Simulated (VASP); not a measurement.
# Mn3Si (Fm-3m) in VASP: single point with PBEsol+U

Aim: the single point of Mn3Si with PBEsol+U.

Program: VASP 6.6.1. These are calculated values, not measurements. Logs are shortened: lines on timing, memory, paths and dates and some standing lists are left out, and cuts for length are marked.

**1. The cell of the first run**

It takes space group Fm-3m (No. 225, cubic). The conventional cell has a = 6.279 Å, b = 6.279 Å, c = 6.279 Å, α = 90.00°, β = 90.00°, γ = 90.00°. Within 3.6 Å of Mn (site symmetry m-3m) lie 8 Mn at 2.72 Å and 6 Si at 3.14 Å. Mn (site symmetry -43m) has 10 Mn at 2.72 to 3.14 Å and 4 Si at 2.72 Å within 3.6 Å. Si (site symmetry m-3m) has 14 Mn at 2.72 to 3.14 Å within 3.6 Å.

**2. Single point, PBEsol+U, collinear spin, ferrimagnetic start**

Contents of INCAR:

```
SYSTEM = Mn3Si
ALGO = Fast
EDIFF = 1E-6
ENCUT = 520
GGA = PS
ISIF = 2
ISMEAR = 0
ISPIN = 2
LASPH = .True.
LCHARG = .False.
LDAU = .True.
LDAUJ = 0 0
LDAUL = 2 -1
LDAUPRINT = 1
LDAUTYPE = 2
LDAUU = 3.9 0
LMAXMIX = 4
LORBIT = 11
LREAL = .False.
LWAVE = .False.
MAGMOM = 4 -4 -4 0
NBANDS = 34
NELM = 150
PREC = Accurate
SIGMA = 0.1
```

Contents of KPOINTS:

```
k-points
0
Gamma
  10 10 10
  0 0 0
```

Contents of POSCAR:

```
Mn3Si
1.0
    0.0000000000      3.1392951314      3.1392951314
    3.1392951314      0.0000000000      3.1392951314
    3.1392951314      3.1392951314      0.0000000000
Mn Si
3 1
Direct
    0.5000000000      0.5000000000      0.5000000000
    0.2500000000      0.2500000000      0.2500000000
    0.7500000000      0.7500000000      0.7500000000
    0.0000000000      0.0000000000      0.0000000000
```

Potentials or basis: VASP PAW PBE potentials, release 64 (Mn_pv, Si).

Started as:

```sh
$ cat potpaw_PBE.64/Mn_pv/POTCAR potpaw_PBE.64/Si/POTCAR > POTCAR
$ mpirun -np 1 vasp_std > vasp.out
```

OUTCAR:

```text
SYSTEM = Mn3Si
   EDIFF = 1E-6
   ENCUT = 520
   GGA = PS
   ISIF = 2
   ISMEAR = 0
   ISPIN = 2
   LASPH = .True.
   LORBIT = 11
   LREAL = .False.
   NELM = 150
   PREC = Accurate

 ion  position               nearest neighbor table
   1  0.500  0.500  0.500-   2 2.72   2 2.72   2 2.72   3 2.72   3 2.72   3 2.72   3 2.72   2 2.72
                             4 3.14   4 3.14   4 3.14   4 3.14   4 3.14   4 3.14
   2  0.250  0.250  0.250-   4 2.72   4 2.72   4 2.72   1 2.72   1 2.72   1 2.72   4 2.72   1 2.72
                             3 3.14   3 3.14   3 3.14   3 3.14   3 3.14   3 3.14
   3  0.750  0.750  0.750-   1 2.72   1 2.72   1 2.72   4 2.72   4 2.72   4 2.72   4 2.72   1 2.72
                             2 3.14   2 3.14   2 3.14   2 3.14   2 3.14   2 3.14
   4  0.000  0.000  0.000-   3 2.72   3 2.72   3 2.72   2 2.72   2 2.72   2 2.72   3 2.72   2 2.72
                             1 3.14   1 3.14   1 3.14   1 3.14   1 3.14   1 3.14

  LATTYP: Found a face centered cubic cell.
 ALAT       =     6.2785902628

  Lattice vectors:

 A1 = (   0.0000000000,   3.1392951314,   3.1392951314)
 A2 = (   3.1392951314,   0.0000000000,   3.1392951314)
 A3 = (   3.1392951314,   3.1392951314,   0.0000000000)

Analysis of symmetry for initial positions (statically):
=====================================================================
 Subroutine PRICEL returns:
 Original cell was already a primitive cell.

 Routine SETGRP: Setting up the symmetry group for a
 face centered cubic supercell.

 Subroutine GETGRP returns: Found 48 space group operations
 (whereof 48 operations were pure point group operations)
 out of a pool of 48 trial point group operations.

The static configuration has the point symmetry O_h .

Analysis of symmetry for dynamics (positions and initial velocities):
=====================================================================
 Subroutine PRICEL returns:
 Original cell was already a primitive cell.

 Routine SETGRP: Setting up the symmetry group for a
 face centered cubic supercell.

 Subroutine GETGRP returns: Found 48 space group operations
 (whereof 48 operations were pure point group operations)
 out of a pool of 48 trial point group operations.

The dynamic configuration has the point symmetry O_h .

Analysis of structural, dynamic, and magnetic symmetry:
=====================================================================
 Subroutine PRICEL returns:
 Original cell was already a primitive cell.

 Routine SETGRP: Setting up the symmetry group for a
 face centered cubic supercell.

 Subroutine GETGRP returns: Found 48 space group operations
 (whereof 48 operations were pure point group operations)
 out of a pool of 48 trial point group operations.

The overall configuration has the point symmetry O_h .

 Subroutine INISYM returns: Found 48 space group operations
 (whereof 48 operations are pure point group operations),
 and found     1 'primitive' translations

----------------------------------------------------------------------------------------

                                     Primitive cell

  volume of cell :      61.8766

  direct lattice vectors                    reciprocal lattice vectors
     0.000000000  3.139295131  3.139295131    -0.159271422  0.159271422  0.159271422
     3.139295131  0.000000000  3.139295131     0.159271422 -0.159271422  0.159271422
     3.139295131  3.139295131  0.000000000     0.159271422  0.159271422 -0.159271422

  length of vectors
     4.439633751  4.439633751  4.439633751     0.275866195  0.275866195  0.275866195

  position of ions in fractional coordinates (direct lattice)
     0.500000000  0.500000000  0.500000000
[... 81 lines left out ...]
   NELM   =    150;   NELMIN=  2; NELMDL= -5     # of ELM steps
   EDIFF  = 0.1E-05   stopping-criterion for ELM
   LREAL  =      F    real-space projection
   EDIFFG = 0.1E-04   stopping-criterion for IOM
   NSW    =      0    number of steps for IOM
   IBRION =     -1    ionic relax: 0-MD 1-quasi-New 2-CG
   NFREE  =      0    steps in history (QN), initial steepest desc. (CG)
   ISIF   =      2    stress and relaxation
   ISYM   =      2    0-nonsym 1-usesym 2-fastsym
   POTIM  = 0.5000    time-step for ionic-motion
   TEBEG  =    0.0;   TEEND  =   0.0 temperature during run
   PSTRESS=    0.0 pullay stress
   NELECT =      43.0000    total number of electrons
   NUPDOWN=      -1.0000    fix difference up-down
   EMIN   =  10.00;   EMAX   =-10.00  energy-range for DOS
   EFERMI =   0.00;   METHOD = LEGACY
   ISMEAR =     0;   SIGMA  =   0.10  broadening in eV -4-tet -1-fermi 0-gaus
   EFERMI_NEDOS =   21; number of points for ismear=-14 and -15
   IALGO  =     68    algorithm
   IMIX   =      4    mixing-type and parameters
     AMIX     =   0.40;   BMIX     =  1.00
     AMIX_MAG =   1.60;   BMIX_MAG =  1.00
  volume/ion in A,a.u.               =      15.47       104.39
  Fermi-wavevector in a.u.,A,eV,Ry     =   1.450070  2.740234 28.608994  2.102702
  Thomas-Fermi vector in A             =   2.567724
   LORBIT       =     11    0 simple, 1 ext, 2 COOP (PROOUT), +10 PAW based schemes
 LDA+U is selected, type is set to LDAUTYPE =  2
   angular momentum for each species LDAUL =     2   -1
   U (eV)           for each species LDAUU =   3.9  0.0
   J (eV)           for each species LDAUJ =   0.0  0.0
   GGA     = PS    functional components
   LHFCALC =     F    Hartree Fock is set to
   AEXX    =    0.0000 exact exchange contribution
   IVDW    =     0    specifies the selected vdW correction
   LEPSILON=     F    determine dielectric tensor
   LRPA    =     F    only Hartree local field effects (RPA)
 spin polarized calculation
 RMM-DIIS sequential band-by-band and
 Gauss-broadening in eV      SIGMA  =   0.10
  energy-cutoff  :      520.00
  volume of cell :       61.88
 maximum number of plane-waves:      1695
 NGX is ok and might be reduce to    36
   NGX = 17   NGY = 17   NGZ = 17

atom =   1  type =  1  l = 2

 onsite density matrix

spin component  1
[... 83 lines left out ...]
  o =  0.0818  v =  0.0000 -0.0000  0.9977 -0.0000 -0.0677  0.0000  0.0000  0.0000  0.0000  0.0000      0.0000  0.0000  0.0000  0.0000  0.0000  0.0000  0.0000  0.0000  0.0000  0.0000
  o =  0.0818  v =  0.0000 -0.0000 -0.0677 -0.0000 -0.9977  0.0000  0.0000  0.0000  0.0000  0.0000      0.0000  0.0000  0.0000  0.0000  0.0000  0.0000  0.0000  0.0000  0.0000  0.0000
  o =  0.1008  v =  0.0000  0.9984  0.0000 -0.0559 -0.0000  0.0000  0.0000  0.0000  0.0000  0.0000      0.0000  0.0000  0.0000  0.0000  0.0000  0.0000  0.0000  0.0000  0.0000  0.0000
  o =  0.1008  v =  1.0000  0.0000  0.0000  0.0000  0.0000  0.0000  0.0000  0.0000  0.0000  0.0000      0.0000  0.0000  0.0000  0.0000  0.0000  0.0000  0.0000  0.0000  0.0000  0.0000
  o =  0.1008  v =  0.0000 -0.0559 -0.0000 -0.9984  0.0000  0.0000  0.0000  0.0000  0.0000  0.0000      0.0000  0.0000  0.0000  0.0000  0.0000  0.0000  0.0000  0.0000  0.0000  0.0000
  o =  0.8841  v =  0.0000  0.0000  0.0000  0.0000  0.0000  0.0000  0.9708  0.0000 -0.2398 -0.0000      0.0000  0.0000  0.0000  0.0000  0.0000  0.0000  0.0000  0.0000  0.0000  0.0000
  o =  0.8841  v =  0.0000  0.0000  0.0000  0.0000  0.0000  1.0000  0.0000  0.0000  0.0000  0.0000      0.0000  0.0000  0.0000  0.0000  0.0000  0.0000  0.0000  0.0000  0.0000  0.0000
  o =  0.8841  v =  0.0000  0.0000  0.0000  0.0000  0.0000  0.0000  0.2398  0.0000  0.9708 -0.0000      0.0000  0.0000  0.0000  0.0000  0.0000  0.0000  0.0000  0.0000  0.0000  0.0000
  o =  0.9187  v =  0.0000  0.0000  0.0000  0.0000  0.0000  0.0000 -0.0000  0.9849 -0.0000  0.1732      0.0000  0.0000  0.0000  0.0000  0.0000  0.0000  0.0000  0.0000  0.0000  0.0000
  o =  0.9187  v =  0.0000  0.0000  0.0000  0.0000  0.0000  0.0000  0.0000 -0.1732 -0.0000  0.9849      0.0000  0.0000  0.0000  0.0000  0.0000  0.0000  0.0000  0.0000  0.0000  0.0000

 number of electron      43.0000006 magnetization      -3.8022610

 Free energy of the ion-electron system (eV)
  ---------------------------------------------------
  ext. energy  EPLUGINS =         0.00000000
  ---------------------------------------------------
  free energy    TOTEN  =       -27.38945863 eV

  energy without entropy =      -27.37960215  energy(sigma->0) =      -27.38453039

 E-fermi :   8.5717     XC(G=0): -11.6921

 val. band max:        8.5543805219   @ k =   0.5000   0.2000   0.0000
 cond. band min:       8.5911505858   @ k =  -0.3000   0.4000   0.1000
 fundamental gap:      0.0367700639
 Fermi energy:         8.5716807776

 spin component 1

 k-point     1 :       0.0000    0.0000    0.0000
  band No.  band energies     occupation
      1     -42.6008      1.00000
      2     -42.6008      1.00000
      3     -42.6008      1.00000
      4     -38.0441      1.00000
      5     -38.0441      1.00000
      6     -38.0441      1.00000
[... 1721 lines left out ...]
     32      13.9639      0.00000
     33      15.3414      0.00000

 [... further k-points ...]

 [bands above 33 left out]

------------------------ aborting loop because EDIFF is reached ----------------------------------------

  FORCE on cell =-STRESS in cart. coord.  units (eV):
  Direction    XX          YY          ZZ          XY          YZ          ZX
  --------------------------------------------------------------------------------------
  -------------------------------------------------------------------------------------
  Total       -0.6606791     -0.6606791     -0.6606791      0.0000000     -0.0000000      0.0000000
  in kB      -17.1070327    -17.1070327    -17.1070327      0.0000000     -0.0000000      0.0000000
  external PRESSURE =     -17.1070327 kB  Pullay stress =       0.0000000 kB

 VOLUME and BASIS-vectors are now :
 -----------------------------------------------------------------------------
  energy-cutoff  :      520.00
  volume of cell :       61.88
      direct lattice vectors                 reciprocal lattice vectors
     0.000000000  3.139295131  3.139295131    -0.159271422  0.159271422  0.159271422
     3.139295131  0.000000000  3.139295131     0.159271422 -0.159271422  0.159271422
     3.139295131  3.139295131  0.000000000     0.159271422  0.159271422 -0.159271422

 POSITION                                       TOTAL-FORCE (eV/Angst)
 -----------------------------------------------------------------------------------
      3.13930      3.13930      3.13930        -0.000000      0.000000     -0.000000
      1.56965      1.56965      1.56965        -0.000000     -0.000000     -0.000000
      4.70894      4.70894      4.70894         0.000000      0.000000      0.000000
      0.00000      0.00000      0.00000        -0.000000      0.000000     -0.000000
 -----------------------------------------------------------------------------------
    total drift:                                0.000000      0.000000      0.000000

  FREE ENERGIE OF THE ION-ELECTRON SYSTEM (eV)
  ---------------------------------------------------
  free  energy   TOTEN  =       -27.3894586276 eV

  energy  without entropy=      -27.3796021505  energy(sigma->0) =      -27.38453039

 total charge

# of ion       s       p       d       tot
------------------------------------------
    1        0.327   6.262   4.898  11.488
    2        0.313   6.253   4.935  11.500
    3        0.313   6.253   4.935  11.500
    4        0.742   0.835   0.000   1.577
--------------------------------------------------
tot          1.695  19.602  14.768  36.065

 magnetization (x)

# of ion       s       p       d       tot
------------------------------------------
    1        0.096   0.094   4.094   4.284
    2       -0.056  -0.038  -4.015  -4.110
    3       -0.056  -0.038  -4.015  -4.110
    4        0.029   0.059   0.000   0.087
--------------------------------------------------
tot          0.012   0.076  -3.936  -3.848
```

Run time: 1.7 min. Hardware: 1 thread of Intel Xeon 6975P-C (Granite Rapids), shared host; peak memory 0.32 GiB.

Results:

```yaml
Free_energy: -27.3895 eV
Pressure: -1.7 GPa
Net_moment: -3.80 μB per cell
Site_moments: Mn +4.28, -4.11 (each value once); Si +0.09 μB
Valence_electrons_inside_the_program's_atomic_spheres: Mn 11.49, 11.50 (each value once); Si 1.58
```

Levels at points of the mesh, in eV from the Fermi level:
Spin up:
```
           k point  band 18  band 19  band 20  band 21  band 22  band 23
(0.00, 0.00, 0.00)    -2.91    -0.28     0.24     0.24     2.05     2.05
(0.50, 0.00, 0.00)    -1.68    -0.86    -0.86    -0.53     0.75     1.12
(0.50, 0.50, 0.00)    -3.38    -3.38    -0.19     0.44     0.93     0.93
```
Spin down:
| k point | band 21 | band 22 | band 23 | band 24 | band 25 | band 26 |
| --- | --- | --- | --- | --- | --- | --- |
| (0.00, 0.00, 0.00) | -0.72 | -0.72 | -0.72 | 0.22 | 0.97 | 0.97 |
| (0.50, 0.00, 0.00) | -4.66 | -1.13 | -1.13 | 0.32 | 1.17 | 1.54 |
| (0.50, 0.50, 0.00) | -3.48 | -3.24 | -3.24 | -1.18 | 0.30 | 1.42 |

Eigenvalues of the final occupation matrices:
```tsv
site	spin	trace	eigenvalues
site 1 d	1	4.51	0.88 0.88 0.88 0.94 0.94
site 1 d	2	0.41	0.04 0.04 0.11 0.11 0.11
site 2 d	1	0.47	0.08 0.08 0.10 0.10 0.10
site 2 d	2	4.49	0.88 0.88 0.88 0.92 0.92
site 3 d	1	0.47	0.08 0.08 0.10 0.10 0.10
site 3 d	2	4.49	0.88 0.88 0.88 0.92 0.92
```

Caveat: the PAW data sets were made with another functional, which shifts forces and pressure a little; the U is typed as a test and isn't derived for this compound. The state reached can hang on the start; a lower one may exist.
